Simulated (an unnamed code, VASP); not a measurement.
# Al16Cu32Si63 (rapidly quenched Si57Al14Cu29) in two plane-wave programs

Aim: how closely do two programs agree when they are given the same cell, functional and k mesh? Of the first pair: The structure shown is the start of the unnamed-code relaxation below; VASP solves that cell, so the two are compared at the walk's first step.

Calculated with the unnamed code; plane waves, with VASP 6.6.1 beside it; PBE.

**1. Starting point**

The cell holds 111 atoms: 63 Si, 16 Al and 32 Cu. Cell: a = 12.190 Å, b = 12.190 Å, c = 12.190 Å, α = 90.0°, β = 90.0°, γ = 90.0°. As first built, before any earlier steps moved the atoms or strained the cell (in the runner's words): 111 atoms (63 Si, 16 Al, 32 Cu) placed at random at 3.66 g/cm^3, melted at 2000 K for 10 ps at fixed volume with the MEAM Al-Si-Mg-Cu-Fe potential (Jelinek et al., Phys. Rev. B 85, 245102 (2012)). Quenched from 2000 K to 300 K at 10 K/ps and zero pressure, held 5 ps, then minimised at fixed cell.

**2. The unnamed code: relaxation, PBE**

The unnamed code runs on its PAW soft_1 files.

The two programs are compared at the cell with which this relaxation starts, whose forces are those of its first step.

input.yaml reads:

```yaml
crystal:
  lattice:
    - [12.19003, 0.0, 0.0]
    - [0.0, 12.19003, 0.0]
    - [0.0, 0.0, 12.19003]
  atoms:
    - { symbol: Si, position: [0.72434, 0.96141, 0.29124] }
    - { symbol: Si, position: [0.37997, 0.49474, 0.57645] }
    - { symbol: Si, position: [0.50362, 0.1456, 0.63303] }
    - { symbol: Si, position: [0.08647, 0.52967, 0.64918] }
    - { symbol: Si, position: [0.80827, 0.76922, 0.37025] }
    - { symbol: Si, position: [0.68731, 0.16262, 0.87449] }
    - { symbol: Si, position: [0.96694, 0.60571, 0.22809] }
    - { symbol: Si, position: [0.25963, 0.68804, 0.66037] }
    - { symbol: Si, position: [0.3941, 0.47166, 0.83773] }
    - { symbol: Si, position: [0.24892, 0.6333, 0.075] }
    - { symbol: Si, position: [0.22902, 0.90537, 0.66217] }
    - { symbol: Si, position: [0.39961, 0.78352, 0.81445] }
    - { symbol: Si, position: [0.5953, 0.7723, 0.39533] }
    - { symbol: Si, position: [0.19105, 0.95503, 0.09933] }
    - { symbol: Si, position: [0.97778, 0.62825, 0.46562] }
    - { symbol: Si, position: [0.79812, 0.19303, 0.25948] }
    - { symbol: Si, position: [0.18649, 0.36533, 0.79385] }
    - { symbol: Si, position: [0.42175, 0.12413, 0.99906] }
    - { symbol: Si, position: [0.55201, 0.57028, 0.46847] }
    - { symbol: Si, position: [0.89871, 0.66455, 0.72738] }
    - { symbol: Si, position: [0.83795, 0.8607, 0.7825] }
    - { symbol: Si, position: [0.75158, 0.97476, 0.61353] }
    - { symbol: Si, position: [0.04289, 0.90216, 0.83116] }
    - { symbol: Si, position: [0.45871, 0.85936, 0.59753] }
    - { symbol: Si, position: [0.96291, 0.38282, 0.17913] }
    - { symbol: Si, position: [0.45326, 0.96441, 0.22388] }
    - { symbol: Si, position: [0.80938, 0.93695, 0.05765] }
    - { symbol: Si, position: [0.92146, 0.42725, 0.53946] }
    - { symbol: Si, position: [0.95342, 0.6895, 0.0092] }
    - { symbol: Si, position: [0.52577, 0.79752, 0.01084] }
[... 75 atom lines left out ...]
    - { symbol: Cu, position: [0.39899, 0.6383, 0.95227] }
    - { symbol: Cu, position: [0.04872, 0.07803, 0.81786] }
    - { symbol: Cu, position: [0.09627, 0.68464, 0.77529] }
    - { symbol: Cu, position: [0.95748, 0.96777, 0.641] }
    - { symbol: Cu, position: [0.61035, 0.82955, 0.20601] }
    - { symbol: Cu, position: [0.73974, 0.48968, 0.49312] }
kpoints:
  mp_grid: { grid: [1, 1, 1] }
hamiltonian:
  xc: pbe
  pseudopotentials: { kind: paw, paw: { folder: soft_1 } }
scf:
  occupations: { method: gaussian, width: 0.025 }
output:
  forces: true
relax:
  f_tol: 0.05
  max_steps: 150
  cell: {}
```

On the command line:

```console
> dft run input.yaml --threads 4 --pin off --max-ram 15872MiB --backend cpu --events-out ev --progress --plain --runs-dir out
```

Numbers of over 12 decimals in the logs are rounded to 6 here.

The log of the run:

```text
Engine: dft, aarch64-unknown-linux-gnu
Pseudopotentials: kind: paw
Pseudopotential: Si, paw, valence charge 4, recommended cutoff 420 eV (normal), soft_1/Si.paw
Pseudopotential: Al, paw, valence charge 3, recommended cutoff 420 eV (normal), soft_1/Al.paw
Pseudopotential: Cu, paw, valence charge 19, recommended cutoff 420 eV (normal), soft_1/Cu.paw
Functional definition: PBE
  parameter kappa = 0.804
  parameter beta = 0.066725
  exchange = pbe_x(kappa = kappa, mu = beta*pi^2/3)
  correlation = pbe_c(beta = beta)
Crystal: 111 atoms, lattice volume = 1811.400 Å³
Basis set: ecut = 420 eV, 35513 PW (Γ), exchange–correlation on 180×180×180 points (8 copies of the dense FFT grid, shifted against one another)
Bands: 565, of which v1, the nominal top of the filled ones, is band 454 counted from 1 (453 counted from 0)
Symmetry: 1 space group operations
Space group: P1 (ITA 1), of the structure as read, at distance tolerance 1.2e-4 Å
k-points: 1
Non-local potential: Si, projectors of the file, l = 0: 2, l = 1: 2, l = 2: 1
Non-local potential: Al, projectors of the file, l = 0: 2, l = 1: 2, l = 2: 1
Non-local potential: Cu, projectors of the file, l = 0: 3, l = 1: 2, l = 2: 3, l = 3: 1
PAW form: soft (Blöchl's): semilocal exchange-correlation on the pseudo side does not see the compensation charge
PAW one-centre angular grid: Si, 110 points (default); XC on 64 Gauss nodes
PAW one-centre angular grid: Al, 110 points (default); XC on 64 Gauss nodes
PAW one-centre angular grid: Cu, 590 points (default); XC on 64 Gauss nodes
Initial density: superposition of atomic densities (chi_scale 0.1, normalization cell, long waves kept (reshape's long-wave potential 0.38 eV rms))
Initial wavefunctions: pseudopotential atomic-orbital guess
Functional: x = pbe(κ = 0.804, μ = 0.219515), c = pbe(β = 0.066725)
SCF iter   1: F=—  HF=-260724.914224 eV  |F-HF|=—  |Δ(HF+E_count)|=         —  Δρ=3.07e-1  dr2=1.74e3  ethr=3.10e-3  ⟨swp⟩=7.0  Hψ=2272  notcnv=0  defer=38
preconditioner: auto → Resta (q_TF=auto, 2.432 Å⁻¹)  ε∞=15.7  [insulator: Δε(μ)=0.035 eV  Ē_g=5.811 eV  σ=0.025 eV  W_gap=0.67  n_scr=460 (ndim 8)  ℏωp=22.3 eV  f_vac=0.000  D(μ)=71.54/eV (n_scr^D=586)  ε∞_Penn≈15.7]
SCF iter   2: F=—  HF=-260647.650520 eV  |F-HF|=—  |Δ(HF+E_count)|=    7.73e1  Δρ=1.24e-1  dr2=3.50e2  ethr=3.10e-3  ⟨swp⟩=2.0  Hψ=1118  notcnv=0  defer=97
SCF iter   3: F=—  HF=-260628.780640 eV  |F-HF|=—  |Δ(HF+E_count)|=    1.89e1  Δρ=6.30e-2  dr2=7.45e1  ethr=3.10e-3  ⟨swp⟩=2.0  Hψ=1109  notcnv=0  defer=103
SCF iter   4: F=—  HF=-260622.630482 eV  |F-HF|=—  |Δ(HF+E_count)|=    6.15e0  Δρ=2.73e-2  dr2=1.65e1  ethr=3.10e-3  ⟨swp⟩=4.0  Hψ=928  notcnv=0  defer=103
SCF iter   5: F=—  HF=-260621.021553 eV  |F-HF|=—  |Δ(HF+E_count)|=    1.61e0  Δρ=9.92e-3  dr2=2.50e0  ethr=1.81e-3  ⟨swp⟩=2.0  Hψ=656  notcnv=0  defer=103
SCF iter   6: F=—  HF=-260620.635435 eV  |F-HF|=—  |Δ(HF+E_count)|=   3.86e-1  Δρ=4.27e-3  dr2=2.24e-1  ethr=2.76e-4  ⟨swp⟩=4.0  Hψ=928  notcnv=0  defer=103
SCF iter   7: F=—  HF=-260620.618630 eV  |F-HF|=—  |Δ(HF+E_count)|=   1.68e-2  Δρ=1.20e-3  dr2=2.37e-2  ethr=2.47e-5  ⟨swp⟩=2.0  Hψ=924  notcnv=0  defer=103
SCF iter   8: F=—  HF=-260620.614158 eV  |F-HF|=—  |Δ(HF+E_count)|=   4.47e-3  Δρ=5.86e-4  dr2=6.80e-3  ethr=2.61e-6  ⟨swp⟩=2.0  Hψ=916  notcnv=0  defer=103
SCF iter   9: F=—  HF=-260620.612806 eV  |F-HF|=—  |Δ(HF+E_count)|=   1.35e-3  Δρ=2.41e-4  dr2=9.52e-4  ethr=7.49e-7  ⟨swp⟩=4.0  Hψ=1118  notcnv=0  defer=101
SCF iter  10: F=—  HF=-260620.612775 eV  |F-HF|=—  |Δ(HF+E_count)|=   3.06e-5  Δρ=1.33e-4  dr2=2.40e-4  ethr=1.05e-7  ⟨swp⟩=2.0  Hψ=917  notcnv=0  defer=101
SCF iter  11: F=—  HF=-260620.612719 eV  |F-HF|=—  |Δ(HF+E_count)|=   5.56e-5  Δρ=7.79e-5  dr2=8.09e-5  ethr=2.64e-8  ⟨swp⟩=2.0  Hψ=918  notcnv=0  defer=101
SCF iter  12: F=—  HF=-260620.615155 eV  |F-HF|=—  |Δ(HF+E_count)|=   2.44e-3  Δρ=2.53e-5  dr2=8.56e-6  ethr=8.91e-9  ⟨swp⟩=2.0  Hψ=1013  notcnv=0  defer=101
SCF iter  13: F=—  HF=-260620.615156 eV  |F-HF|=—  |Δ(HF+E_count)|=   8.98e-7  Δρ=9.15e-6  dr2=1.62e-6  ethr=9.42e-10  ⟨swp⟩=2.0  Hψ=918  notcnv=0  defer=101
SCF iter  14: F=—  HF=-260620.615157 eV  |F-HF|=—  |Δ(HF+E_count)|=   4.14e-7  Δρ=9.21e-6  dr2=1.06e-6  ethr=1.79e-10  ⟨swp⟩=2.0  Hψ=918  notcnv=0  defer=101
SCF iter  15: F=-260620.615157 eV  HF=-260620.615157 eV  |F-HF|=4.49e-8  |Δ(HF+E_count)|=   1.27e-7  Δρ=1.77e-6  dr2=6.15e-8  ethr=1.10e-11  ⟨swp⟩=2.0  Hψ=1936  notcnv=0
SCF 1 converged in 15 iterations: F = -260620.615157 eV  dr2 = 6.15e-8
  greatest PAW one-centre occupation: 1.000 electrons in one spin orbital (limit 2), on the Cu atom at site 87 (counted from 0), in its partial waves of l = 0
[...]
- { symbol: Si, position: [0.653073, 0.106347, 0.972395] }
    - { symbol: Si, position: [0.987304, 0.618893, 0.110381] }
    - { symbol: Si, position: [0.237100, 0.728417, 0.650220] }
    - { symbol: Si, position: [0.306265, 0.513911, 0.820647] }
    - { symbol: Si, position: [0.206669, 0.636052, 0.044175] }
    - { symbol: Si, position: [0.245315, 0.925848, 0.667019] }
    - { symbol: Si, position: [0.469921, 0.818220, 0.824191] }
    - { symbol: Si, position: [0.571066, 0.725885, 0.377644] }
    - { symbol: Si, position: [0.190091, 0.889019, 0.098396] }
    - { symbol: Si, position: [1.023268, 0.598596, 0.398088] }
    - { symbol: Si, position: [0.821304, 0.169905, 0.307172] }
    - { symbol: Si, position: [0.179984, 0.329322, 0.784270] }
    - { symbol: Si, position: [0.465583, 0.083076, 1.052955] }
    - { symbol: Si, position: [0.571398, 0.532767, 0.454440] }
    - { symbol: Si, position: [0.887477, 0.624010, 0.677062] }
    - { symbol: Si, position: [0.796077, 0.831287, 0.688555] }
    - { symbol: Si, position: [0.756097, 1.031275, 0.661827] }
    - { symbol: Si, position: [0.072642, 0.939324, 0.765149] }
    - { symbol: Si, position: [0.489021, 0.883473, 0.571366] }
    - { symbol: Si, position: [0.988063, 0.422060, 0.124279] }
    - { symbol: Si, position: [0.497644, 1.014636, 0.236519] }
    - { symbol: Si, position: [0.898894, 0.889863, 0.092248] }
    - { symbol: Si, position: [0.934946, 0.416653, 0.501744] }
    - { symbol: Si, position: [0.976755, 0.700874, -0.079607] }
[...]
- { symbol: Si, position: [0.792450, 0.693011, 0.853533] }
    - { symbol: Si, position: [0.743553, 0.370376, 0.626657] }
    - { symbol: Si, position: [0.357591, 0.074902, 0.363439] }
    - { symbol: Si, position: [0.851552, 0.220176, 0.747005] }
    - { symbol: Si, position: [0.860824, 0.536003, 0.275450] }
    - { symbol: Si, position: [1.028307, 0.846248, 0.247625] }
    - { symbol: Si, position: [0.914989, 0.415941, 0.718168] }
    - { symbol: Si, position: [0.566282, 0.387571, 0.753406] }
    - { symbol: Al, position: [0.793706, 0.318106, 0.125177] }
    - { symbol: Al, position: [0.201932, 0.776251, 0.872202] }
    - { symbol: Al, position: [0.361750, 0.796881, 0.160859] }
    - { symbol: Al, position: [0.349560, 0.947694, 0.948215] }
    - { symbol: Al, position: [-0.060187, 0.106478, 0.110693] }
    - { symbol: Al, position: [0.872163, 0.442056, 0.940132] }
    - { symbol: Al, position: [0.305431, 0.127243, 0.569157] }
    - { symbol: Al, position: [0.378559, 0.569983, 0.141136] }
    - { symbol: Al, position: [0.057523, 0.286664, 0.958392] }
    - { symbol: Al, position: [0.106337, 0.044119, 0.303727] }
    - { symbol: Al, position: [0.202324, 0.424944, 0.096499] }
    - { symbol: Al, position: [0.096958, 0.515345, 0.892025] }
    - { symbol: Al, position: [0.291334, 0.130752, 0.815065] }
    - { symbol: Al, position: [0.307171, 0.232984, 1.016695] }
    - { symbol: Al, position: [0.700336, -0.072143, 0.068193] }
    - { symbol: Al, position: [0.304299, 0.260831, 0.267348] }
    - { symbol: Cu, position: [0.746951, 0.512592, 0.779710] }
    - { symbol: Cu, position: [0.00634627, 0.911511, 0.447770] }
    - { symbol: Cu, position: [0.667739, 0.841936, 0.852463] }
    - { symbol: Cu, position: [0.455486, 0.456730, 0.932179] }
    - { symbol: Cu, position: [0.271295, 0.074489, 0.170908] }
    - { symbol: Cu, position: [0.423752, 0.440814, 0.323543] }
    - { symbol: Cu, position: [0.885752, -0.012226, 0.281005] }
    - { symbol: Cu, position: [0.414970, 0.864235, 0.374541] }
    - { symbol: Cu, position: [0.405582, 0.331126, 0.540101] }
    - { symbol: Cu, position: [0.415570, 0.658090, 0.721799] }
    - { symbol: Cu, position: [0.071866, 0.322231, 0.614002] }
    - { symbol: Cu, position: [0.405917, 0.689481, 0.509468] }
    - { symbol: Cu, position: [0.102305, 0.110708, 0.516581] }
    - { symbol: Cu, position: [0.905575, 0.349819, 0.299496] }
    - { symbol: Cu, position: [1.045356, 0.885650, -0.040819] }
    - { symbol: Cu, position: [0.504421, 0.158191, 0.494852] }
    - { symbol: Cu, position: [0.719268, 0.519476, 0.124713] }
    - { symbol: Cu, position: [0.732933, 0.218100, 0.490920] }
    - { symbol: Cu, position: [0.716876, 0.768920, 0.504285] }
    - { symbol: Cu, position: [0.128832, 0.682687, 0.228852] }
    - { symbol: Cu, position: [0.661707, 0.210411, 0.699986] }
    - { symbol: Cu, position: [0.121841, 0.360667, 0.281983] }
    - { symbol: Cu, position: [0.556430, 0.265285, 0.032840] }
    - { symbol: Cu, position: [0.413923, 0.986666, 0.735208] }
    - { symbol: Cu, position: [0.374993, 0.327233, 0.787420] }
    - { symbol: Cu, position: [0.137629, 0.469207, 0.477944] }
    - { symbol: Cu, position: [0.380332, 0.668006, 0.938608] }
    - { symbol: Cu, position: [-0.00697875, 0.089532, 0.887903] }
    - { symbol: Cu, position: [0.066626, 0.664847, 0.736367] }
    - { symbol: Cu, position: [0.947109, 1.070433, 0.672265] }
    - { symbol: Cu, position: [0.562612, 0.836361, 0.206199] }
    - { symbol: Cu, position: [0.746949, 0.435179, 0.427439] }
```

Wall time 25 min (4 threads of Arm Neoverse V1, shared host); peak memory 3 GiB.

**3. VASP: single point, PBE, start cell, pair 1**

The same cell, functional, mesh and smearing now go to VASP, with its own data sets.

Lines of VASP's logs that name or quote its potential files are left out.

INCAR reads:

```
SYSTEM = Al16Cu32Si63
PREC = Accurate
ENCUT = 520
EDIFF = 1E-06
NELM = 120
ISMEAR = 0
SIGMA = 0.025
LREAL = Auto
ALGO = Normal
GGA = PE
NBANDS = 416
LASPH = .TRUE.
LORBIT = 11
LWAVE = .FALSE.
LCHARG = .FALSE.
ISIF = 2
GGA_COMPAT = .FALSE.
EFERMI = MIDGAP
NCORE = 4
```

POSCAR reads:

```
Al16Cu32Si63
1.0
   12.1900300000      0.0000000000      0.0000000000
    0.0000000000     12.1900300000      0.0000000000
    0.0000000000      0.0000000000     12.1900300000
Si Al Cu
63 16 32
Direct
    0.7243378400      0.9614086266      0.2912380035
    0.3799662511      0.4947403739      0.5764464895
    0.5036164800      0.1456025949      0.6330337169
    0.0864723056      0.5296705586      0.6491780578
    0.8082670838      0.7692187796      0.3702533956
    0.6873075784      0.1626164989      0.8744933359
    0.9669377352      0.6057081074      0.2280880359
    0.2596302060      0.6880376833      0.6603675299
    0.3941007528      0.4716641386      0.8377337874
    0.2489165326      0.6332962265      0.0750039171
    0.2290232264      0.9053710286      0.6621722834
    0.3996134546      0.7835173498      0.8144524665
    0.5952979607      0.7723032675      0.3953312666
    0.1910495708      0.9550263617      0.0993270730
    0.9777826634      0.6282511200      0.4656182142
    0.7981194468      0.1930265963      0.2594825443
    0.1864884664      0.3653313404      0.7938536657
    0.4217462959      0.1241260276      0.9990623485
    0.5520084856      0.5702775137      0.4684730062
    0.8987098473      0.6645512767      0.7273813108
    0.8379470764      0.8607033781      0.7825001251
    0.7515814153      0.9747638029      0.6135259716
    0.0428875072      0.9021634893      0.8311628437
    0.4587109302      0.8593580163      0.5975292924
    0.9629098534      0.3828210431      0.1791299939
    0.4532638558      0.9644110802      0.2238796787
    0.8093827497      0.9369460124      0.0576536727
    0.9214579456      0.4272507943      0.5394572450
    0.9534184904      0.6894978930      0.0091960397
    0.5257739316      0.7975205967      0.0108367248
[... 75 atom lines left out ...]
    0.3989899943      0.6383003159      0.9522700108
    0.0487201426      0.0780309811      0.8178568880
    0.0962671954      0.6846414652      0.7752893143
    0.9574791859      0.9677662811      0.6409992428
    0.6103512461      0.8295467690      0.2060126185
    0.7397438727      0.4896788605      0.4931160957
```

KPOINTS reads:

```
Automatic mesh
0
Gamma
1 1 1
0 0 0
```

PAW data sets: Si, Al and Cu (PBE family, release 64).

On the command line:

```console
> mpirun -np 16 vasp_gam
```

The log of the run:

```text
[banner, memory and clock lines left out]
running   16 mpi-ranks, on    1 nodes
[...]
LDA part: xc-table for (Slater+PW92), standard interpolation
 POSCAR, INCAR and KPOINTS ok, starting setup
[...]
entering main loop
       N       E                     dE             d eps       ncg     rms          rms(c)
DAV:   1     0.735981284102E+04    0.73598E+04   -0.27228E+05   832   0.193E+03
DAV:   2     0.132117062225E+04   -0.60386E+04   -0.57702E+04   832   0.498E+02
DAV:   3    -0.226270959677E+03   -0.15474E+04   -0.13833E+04   864   0.237E+02
DAV:   4    -0.526293639201E+03   -0.30002E+03   -0.25983E+03  1328   0.109E+02
[...]
DAV:  21    -0.479328189388E+03    0.48517E-05   -0.12995E-04  1128   0.115E-01    0.255E-02
DAV:  22    -0.479328191104E+03   -0.17160E-05   -0.26102E-05  1296   0.428E-02    0.148E-02
DAV:  23    -0.479328191626E+03   -0.52201E-06   -0.84284E-06   864   0.284E-02
   1 F= -.47932819E+03 E0= -.47931863E+03  d E =-.191220E-01
```

Parts of OUTCAR (step 3):

```text
  Total      -29.7779089    -19.8176048    -27.0860439      4.5799293     -4.1562755      2.1675223
  in kB      -26.3384647    -17.5286077    -23.9575187      4.0509328     -3.6762123      1.9171665
  external PRESSURE =     -22.6081971 kB  Pullay stress =       0.0000000 kB

 POSITION                                       TOTAL-FORCE (eV/Angst)
 -----------------------------------------------------------------------------------
      8.82970     11.71960      3.55020        -0.091017      0.485615      0.240928
      4.63180      6.03090      7.02690         0.399322      0.314375     -0.299618
      6.13910      1.77490      7.71670        -1.170778     -0.076218     -0.106111
      1.05410      6.45670      7.91350        -0.010761      0.042452      0.771364
      9.85280      9.37680      4.51340         0.453022     -0.261261      0.270464
      8.37830      1.98230     10.66010         0.214652      0.284514      1.349657
     11.78700      7.38360      2.78040        -0.117422     -0.745021     -0.207834
[...]
3.97880      1.22600      4.11360        -0.448385     -0.608146      0.366739
     10.82580      2.06400      8.02350        -0.145700      0.052638     -0.115133
      9.42780      6.83100      3.82010         0.174780      0.616585     -0.448294
     12.10100     10.09760      2.75370         0.243221     -0.005624     -0.048045
     10.88160      4.56280      9.08800        -0.298257     -0.460032      0.256708
      6.90080      4.00170      9.37190         0.220728     -0.174129     -0.295727
[...]
-----------------------------------------------------------------------------------
    total drift:                                0.010111     -0.013718      0.007025

  FREE ENERGIE OF THE ION-ELECTRON SYSTEM (eV)
  ---------------------------------------------------
  free  energy   TOTEN  =      -479.3281916261 eV

  energy  without entropy=     -479.3090696027  energy(sigma->0) =     -479.31863061

[... 3 further parts left out ...]
[key lines of the parts left out:]
E-fermi :   7.2340
```

The run ends at a pressure of -2.26 GPa, with forces up to 3.6 eV/Å.

**4. Comparison**

Known differences besides the potentials themselves: the data sets hold 908 valence electrons in the unnamed code (on its PAW soft_1 files) and 652 in VASP; the cutoff is 420 eV in the unnamed code and 520 eV in VASP (PREC = Accurate, projectors in real space). Total energies have different zeros and are not compared.

Forces on 10 of the 111 atoms, those with the largest forces and the largest differences (eV/Å; atoms numbered as in POSCAR):

| atom | unnamed code x, y, z | VASP x, y, z |
| --- | --- | --- |
| Si14 | -1.629, -2.087, -0.631 | -1.631, -2.102, -0.638 |
| Si17 | 0.592, 0.703, 0.630 | 0.600, 0.716, 0.659 |
| Si19 | -0.357, -0.456, -0.045 | -0.354, -0.455, -0.015 |
| Si33 | 0.199, 0.358, -0.032 | 0.220, 0.346, -0.053 |
| Si37 | 1.438, 0.494, -1.478 | 1.456, 0.490, -1.462 |
| Si44 | 2.781, 1.359, 1.738 | 2.789, 1.362, 1.746 |
| Si50 | -1.851, 1.459, 0.724 | -1.858, 1.464, 0.721 |
| Al68 | -2.612, -0.710, 0.886 | -2.600, -0.701, 0.875 |
| Cu84 | 2.286, 0.503, 0.597 | 2.292, 0.508, 0.585 |
| Cu107 | -2.458, -0.721, -1.692 | -2.453, -0.722, -1.685 |

The forces differ by 9.4 meV/Å r.m.s., which is 1.5 % of the r.m.s. force of 0.621 eV/Å (both taken over all components).

**5. The unnamed code: relaxation, PBE**

This run makes the geometry at which the two programs are then compared. The cell compared in this pair holds 1732.61 Å³, against 1811.40 Å³ for the pair before.

The structure compared here is the end of the unnamed-code relaxation.

This is the run of step 2 again, met here at its other cell.

(Part 1 of 2 ends here.)

[Lines on the potential files, build, host, timing and source positions are cut from VASP's logs without a mark.]

[Logs are printed without paths, hosts, clocks, repeated set-up lines and the standing remarks that a program may print on its own settings, such as how far it seeks lower states.]

[Hosts, paths, dates, database ids (printed as entryN), source tags and the programs' standing remarks are cut or masked in the printed files.]

[VASP runs that did not converge can be left out without a line of their own.]
